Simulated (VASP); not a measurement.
# YC2 (I4/mmm) in VASP: notebook, part 2 of 2

VASP 6.6.1. The steps go on from the part before.

**3. Single point, r2SCAN (12.67 Å³/atom)**

This run uses another cell than the first one, of 12.67 Å³/atom.

The input, POSCAR:

```
YC2
1.0
   -1.7703483804      1.7703483804      3.0325431842
    1.7703483804     -1.7703483804      3.0325431842
    1.7703483804      1.7703483804     -3.0325431842
Y C
1 2
Direct
    0.0000000000      0.0000000000      0.0000000000
    0.3938658383      0.3938658383      0.0000000000
    0.6061341617      0.6061341617      0.0000000000
```

The input, INCAR.step1:

```
SYSTEM = YC2
PREC     = Accurate       ! precision mode
ENCUT    = 520            ! plane-wave cutoff, eV
ISMEAR   = 0              ! smearing method
SIGMA    = 0.1            ! smearing width, eV
LREAL    = .False.        ! projectors in reciprocal space
LASPH    = .True.         ! aspherical terms in the spheres
NELM     = 80             ! most SCF steps
NBANDS   = 16             ! bands
GGA      = PE             ! functional
ALGO     = Normal         ! electronic algorithm
EDIFF    = 1E-4           ! SCF threshold, eV
LWAVE    = .True.         ! write WAVECAR
LCHARG   = .False.        ! write CHGCAR
```

The input, INCAR.step2:

```
SYSTEM = YC2
PREC     = Accurate       ! precision mode
ENCUT    = 520            ! plane-wave cutoff, eV
EDIFF    = 1E-6           ! SCF threshold, eV
ISMEAR   = 0              ! smearing method
SIGMA    = 0.1            ! smearing width, eV
LREAL    = .False.        ! projectors in reciprocal space
LASPH    = .True.         ! aspherical terms in the spheres
NELM     = 80             ! most SCF steps
ALGO     = Normal         ! electronic algorithm
ISIF     = 2              ! what is computed and relaxed
LWAVE    = .False.        ! write WAVECAR
LCHARG   = .False.        ! write CHGCAR
METAGGA  = R2SCAN         ! meta-GGA
LMIXTAU  = .True.       
NBANDS   = 16             ! bands
ISTART   = 1
```

The input, KPOINTS:

```
Automatic mesh
0
Gamma
  16 16 16
  0 0 0
```

Potentials or basis: VASP PAW PBE potentials, release 64 (Y_sv, C).

Run with:

```
$ cat potpaw_PBE.64/Y_sv/POTCAR potpaw_PBE.64/C/POTCAR > POTCAR
$ cp INCAR.step1 INCAR
$ mpirun -np 1 vasp_std > vasp.out
$ cp INCAR.step2 INCAR
$ mpirun -np 1 vasp_std > vasp.out
```

OUTCAR:

```text
SYSTEM = YC2
   PREC = Accurate
   ENCUT = 520
   EDIFF = 1E-6
   ISMEAR = 0
   LREAL = .False.
   LASPH = .True.
   NELM = 80
   ISIF = 2
   METAGGA = R2SCAN
   ISTART = 1

 ion  position               nearest neighbor table
   1  0.000  0.000  0.000-   2 2.39   3 2.39   3 2.59   2 2.59   3 2.59   3 2.59   3 2.59   2 2.59
                             2 2.59   2 2.59
   2  0.394  0.394  0.000-   3 1.29   1 2.39   1 2.59   1 2.59   1 2.59   1 2.59
   3  0.606  0.606  0.000-   2 1.29   1 2.39   1 2.59   1 2.59   1 2.59   1 2.59

  LATTYP: Found a body centered tetragonal cell.
 ALAT       =     3.5406967608
 C/A-ratio  =     1.7129640797

  Lattice vectors:

 A1 = (  -1.7703483804,   1.7703483804,   3.0325431842)
 A2 = (   1.7703483804,  -1.7703483804,   3.0325431842)
 A3 = (   1.7703483804,   1.7703483804,  -3.0325431842)

Analysis of symmetry for initial positions (statically):
=====================================================================
 Subroutine PRICEL returns:
 Original cell was already a primitive cell.

 Routine SETGRP: Setting up the symmetry group for a
 body centered tetragonal supercell.

 Subroutine GETGRP returns: Found 16 space group operations
 (whereof 16 operations were pure point group operations)
 out of a pool of 16 trial point group operations.

The static configuration has the point symmetry D_4h.

Analysis of symmetry for dynamics (positions and initial velocities):
=====================================================================
 Subroutine PRICEL returns:
 Original cell was already a primitive cell.

 Routine SETGRP: Setting up the symmetry group for a
 body centered tetragonal supercell.

 Subroutine GETGRP returns: Found 16 space group operations
 (whereof 16 operations were pure point group operations)
 out of a pool of 16 trial point group operations.

The dynamic configuration has the point symmetry D_4h.
[... 119 lines left out ...]
   IMIX   =      4    mixing-type and parameters
     AMIX     =   0.40;   BMIX     =  1.00
     AMIX_MAG =   1.60;   BMIX_MAG =  1.00
  volume/ion in A,a.u.               =      12.67        85.52
  Fermi-wavevector in a.u.,A,eV,Ry     =   1.299166  2.455067 22.964342  1.687832
  Thomas-Fermi vector in A             =   2.430447
   LORBIT       =      0    0 simple, 1 ext, 2 COOP (PROOUT), +10 PAW based schemes
   METAGGA = R2SCAN    functional components
   LHFCALC =     F    Hartree Fock is set to
   AEXX    =    0.0000 exact exchange contribution
   IVDW    =     0    specifies the selected vdW correction
   LEPSILON=     F    determine dielectric tensor
   LRPA    =     F    only Hartree local field effects (RPA)
 non-spin polarized calculation
 Gauss-broadening in eV      SIGMA  =   0.10
  energy-cutoff  :      520.00
  volume of cell :       38.02
 maximum number of plane-waves:      1056
 NGX is ok and might be reduce to    30
   NGX = 15   NGY = 15   NGZ = 15

 number of electron      19.0000001 magnetization

 Free energy of the ion-electron system (eV)
  ---------------------------------------------------
  ext. energy  EPLUGINS =         0.00000000
  ---------------------------------------------------
  free energy    TOTEN  =       -41.14375962 eV

  energy without entropy =      -41.14059365  energy(sigma->0) =      -41.14217664

 E-fermi :   5.7133     XC(G=0): -11.8373

 val. band max:        5.6994198020   @ k =   0.5000   0.1250   0.0625
 cond. band min:       5.7308272348   @ k =   0.3125   0.1875   0.1250
 fundamental gap:      0.0314074328
 Fermi energy:         5.7133076436

 k-point     1 :       0.0000    0.0000    0.0000
  band No.  band energies     occupation
      1     -38.1191      2.00000
      2     -17.4317      2.00000
      3     -17.4317      2.00000
      4     -17.2422      2.00000
      5     -11.2338      2.00000
      6      -0.6943      2.00000
[... 433 lines left out ...]
      3     -17.4445      2.00000
      4     -17.2469      2.00000
      5     -11.1516      2.00000
      6      -0.6768      2.00000
[... 8 lines left out ...]
     15      14.5431      0.00000
     16      14.5739      0.00000

 [... further k-points ...]

------------------------ aborting loop because EDIFF is reached ----------------------------------------

  FORCE on cell =-STRESS in cart. coord.  units (eV):
  Direction    XX          YY          ZZ          XY          YZ          ZX
  --------------------------------------------------------------------------------------
  -------------------------------------------------------------------------------------
  Total        3.1577847      3.1577847      3.3028647      0.0000000     -0.0000000      0.0000000
  in kB      133.0787282    133.0787282    139.1928429      0.0000000     -0.0000000      0.0000000
  external PRESSURE =     135.1167664 kB  Pullay stress =       0.0000000 kB

 VOLUME and BASIS-vectors are now :
 -----------------------------------------------------------------------------
  energy-cutoff  :      520.00
  volume of cell :       38.02
      direct lattice vectors                 reciprocal lattice vectors
    -1.770348380  1.770348380  3.032543184     0.000000000  0.282430286  0.164878114
     1.770348380 -1.770348380  3.032543184     0.282430286  0.000000000  0.164878114
     1.770348380  1.770348380 -3.032543184     0.282430286  0.282430286  0.000000000

 POSITION                                       TOTAL-FORCE (eV/Angst)
 -----------------------------------------------------------------------------------
      0.00000      0.00000      0.00000        -0.000000     -0.000000      0.000000
      0.00000      0.00000      2.38883        -0.000000     -0.000000     -0.182509
      0.00000      0.00000      3.67626         0.000000      0.000000      0.182509
 -----------------------------------------------------------------------------------
    total drift:                               -0.000000     -0.000000      0.000000

  FREE ENERGIE OF THE ION-ELECTRON SYSTEM (eV)
  ---------------------------------------------------
  free  energy   TOTEN  =       -41.1437596246 eV

  energy  without entropy=      -41.1405936533  energy(sigma->0) =      -41.14217664
```

Run time: 16 min. Hardware: 1 thread of Intel Xeon 8259CL, shared host; peak memory 0.37 GiB.

Results:

```yaml
Free_energy: -41.1438 eV
Pressure: 13.5 GPa
Largest_force: 0.183 eV/Å
Band_gap_on_the_k_mesh: zero (an odd number of electrons rules out a gap without spin polarisation)
```

Forces on the atoms (eV/Å):
```
Y    0.000  0.000  0.000
C    0.000  0.000 -0.183
C    0.000  0.000  0.183
```

Stress tensor (GPa, compression positive):
```
13.31  0.00  0.00
 0.00 13.31  0.00
 0.00  0.00 13.92
```

Caveat: the cell stands under pressure; the PAW data sets were made with another functional, which shifts forces and pressure a little; an odd number of electrons without spin polarisation forces a metal; a magnetic or distorted state may lie lower.

**4. Single point, r2SCAN (13.09 Å³/atom)**

This run uses another cell than the first one, of 13.09 Å³/atom.

The input, POSCAR:

```
YC2
1.0
   -1.7929098427      1.7929098427      3.0541757779
    1.7929098427     -1.7929098427      3.0541757779
    1.7929098427      1.7929098427     -3.0541757779
Y C
1 2
Direct
    0.0000000000      0.0000000000      0.0000000000
    0.3944570426      0.3944570426      0.0000000000
    0.6055429574      0.6055429574      0.0000000000
```

The input, INCAR.step1:

```
SYSTEM = YC2
ALGO = Normal ; EDIFF = 1E-4
ENCUT = 520 ; GGA = PE
ISMEAR = 0 ; LASPH = .True.
LCHARG = .False. ; LREAL = .False.
LWAVE = .True. ; NBANDS = 16
NELM = 60 ; PREC = Accurate
SIGMA = 0.1
```

The input, INCAR.step2:

```
SYSTEM = YC2
ALGO = Normal ; EDIFF = 1E-7
ENCUT = 520 ; ISIF = 2
ISMEAR = 0 ; ISTART = 1
LASPH = .True. ; LCHARG = .False.
LMIXTAU = .True. ; LREAL = .False.
LWAVE = .False. ; METAGGA = R2SCAN
NBANDS = 16 ; NELM = 60
PREC = Accurate ; SIGMA = 0.1
```

The input, KPOINTS:

```
k-points
0
Gamma
  16 16 16
  0 0 0
```

Potentials or basis: VASP PAW PBE potentials, release 64 (Y_sv, C).

Run with:

```
$ cat potpaw_PBE.64/Y_sv/POTCAR potpaw_PBE.64/C/POTCAR > POTCAR
$ cp INCAR.step1 INCAR
$ mpirun -np 1 vasp_std > vasp.out
$ cp INCAR.step2 INCAR
$ mpirun -np 1 vasp_std > vasp.out
```

OUTCAR:

```text
SYSTEM = YC2
   EDIFF = 1E-7
   ENCUT = 520
   ISIF = 2
   ISMEAR = 0
   ISTART = 1
   LASPH = .True.
   LREAL = .False.
   METAGGA = R2SCAN
   NELM = 60
   PREC = Accurate

 ion  position               nearest neighbor table
   1  0.000  0.000  0.000-   2 2.41   3 2.41   3 2.62   2 2.62   3 2.62   3 2.62   3 2.62   2 2.62
                             2 2.62   2 2.62
   2  0.394  0.394  0.000-   3 1.29   1 2.41   1 2.62   1 2.62   1 2.62   1 2.62
   3  0.606  0.606  0.000-   2 1.29   1 2.41   1 2.62   1 2.62   1 2.62   1 2.62

  LATTYP: Found a body centered tetragonal cell.
 ALAT       =     3.5858196854
 C/A-ratio  =     1.7034742658

  Lattice vectors:

 A1 = (  -1.7929098427,   1.7929098427,   3.0541757779)
 A2 = (   1.7929098427,  -1.7929098427,   3.0541757779)
 A3 = (   1.7929098427,   1.7929098427,  -3.0541757779)

Analysis of symmetry for initial positions (statically):
=====================================================================
 Subroutine PRICEL returns:
 Original cell was already a primitive cell.

 Routine SETGRP: Setting up the symmetry group for a
[... 171 lines left out ...]
 E-fermi :   5.5299     XC(G=0): -11.6635

 val. band max:        5.5253114762   @ k =   0.5000   0.1250   0.0625
 cond. band min:       5.5424596224   @ k =  -0.3750  -0.4375   0.3125
 fundamental gap:      0.0171481463
 Fermi energy:         5.5298673261

 k-point     1 :       0.0000    0.0000    0.0000
  band No.  band energies     occupation
      1     -38.4742      2.00000
      2     -17.7880      2.00000
      3     -17.7880      2.00000
      4     -17.5923      2.00000
      5     -11.3523      2.00000
      6      -0.8052      2.00000
[... 433 lines left out ...]
      3     -17.7991      2.00000
      4     -17.5965      2.00000
      5     -11.2799      2.00000
      6      -0.7909      2.00000
[... 8 lines left out ...]
     15      14.0629      0.00000
     16      14.2777      0.00000

 [... further k-points ...]

------------------------ aborting loop because EDIFF is reached ----------------------------------------

  FORCE on cell =-STRESS in cart. coord.  units (eV):
  Direction    XX          YY          ZZ          XY          YZ          ZX
  --------------------------------------------------------------------------------------
  -------------------------------------------------------------------------------------
  Total        1.9948051      1.9948051      2.1425959      0.0000000      0.0000000      0.0000000
  in kB       81.3842048     81.3842048     87.4137864      0.0000000      0.0000000      0.0000000
  external PRESSURE =      83.3940654 kB  Pullay stress =       0.0000000 kB

 VOLUME and BASIS-vectors are now :
 -----------------------------------------------------------------------------
  energy-cutoff  :      520.00
  volume of cell :       39.27
      direct lattice vectors                 reciprocal lattice vectors
    -1.792909843  1.792909843  3.054175778     0.000000000  0.278876265  0.163710289
     1.792909843 -1.792909843  3.054175778     0.278876265  0.000000000  0.163710289
     1.792909843  1.792909843 -3.054175778     0.278876265  0.278876265  0.000000000

 POSITION                                       TOTAL-FORCE (eV/Angst)
 -----------------------------------------------------------------------------------
      0.00000      0.00000      0.00000        -0.000000     -0.000000     -0.000000
      0.00000      0.00000      2.40948        -0.000000     -0.000000     -0.180474
      0.00000      0.00000      3.69887         0.000000      0.000000      0.180474
 -----------------------------------------------------------------------------------
    total drift:                                0.000000      0.000000      0.000000

  FREE ENERGIE OF THE ION-ELECTRON SYSTEM (eV)
  ---------------------------------------------------
  free  energy   TOTEN  =       -41.2273348242 eV

  energy  without entropy=      -41.2240574589  energy(sigma->0) =      -41.22569614
```

OUTCAR.step1:

```text
SYSTEM = YC2
   EDIFF = 1E-4
   ENCUT = 520
   GGA = PE
   ISMEAR = 0
   LASPH = .True.
   LREAL = .False.
   NELM = 60
[... 681 lines left out ...]
      0.00000      0.00000      0.00000        -0.000000     -0.000000      0.000000
      0.00000      0.00000      2.40948        -0.000000     -0.000000     -0.584092
      0.00000      0.00000      3.69887         0.000000      0.000000      0.584092
 -----------------------------------------------------------------------------------
    total drift:                                0.000000      0.000000      0.000000

  FREE ENERGIE OF THE ION-ELECTRON SYSTEM (eV)
  ---------------------------------------------------
  free  energy   TOTEN  =       -25.4582162543 eV

  energy  without entropy=      -25.4549677988  energy(sigma->0) =      -25.45659203
```

It took 18 min on 1 thread of Intel Xeon 8259CL, shared host; peak memory 0.38 GiB.

Results:

```
Free energy            : -41.2273 eV
Pressure               : 8.3 GPa
Largest force          : 0.180 eV/Å
Band gap on the k mesh : zero (an odd number of electrons rules out a gap without spin polarisation)
```

Forces in eV/Å, atoms in the order of the input:
```
Y    0.000  0.000  0.000
C    0.000  0.000 -0.180
C    0.000  0.000  0.180
```

Stress tensor (GPa, compression positive):
```
8.14 0.00 0.00
0.00 8.14 0.00
0.00 0.00 8.74
```

Caveat: the cell stands under pressure; the PAW data sets were made with another functional, which shifts forces and pressure a little; an odd number of electrons without spin polarisation forces a metal; a magnetic or distorted state may lie lower.

**5. The runs side by side**

```csv
cell,gap on the mesh (eV),pressure (GPa),largest force (eV/Å)
"a = 3.894 Å, angles 126.7, 126.7, 78.8°, 3 atoms, atomic positions A",none,19.6,0.18
"a = 3.933 Å, angles 126.5, 126.5, 79.1°, 3 atoms, atomic positions B",none,13.5,0.18
"a = 3.970 Å, angles 126.3, 126.3, 79.4°, 3 atoms, atomic positions C",none,8.3,0.18
```

Alike in all rows: task single point; level r2SCAN; potentials or basis VASP PAW PBE potentials, release 64 (Y_sv, C); no spin polarisation; k mesh 16 × 16 × 16; cutoff (eV) 520; smearing gaussian 0.1 eV.

Caveats: the cell stands under pressure; the PAW data sets were made with another functional, which shifts forces and pressure a little; an odd number of electrons without spin polarisation forces a metal; a magnetic or distorted state may lie lower.

Total energies depend on the potentials used, so only differences within one code and one set of settings carry meaning.

The gap in the log of VASP goes by the Fermi energy; the results here count the filled bands.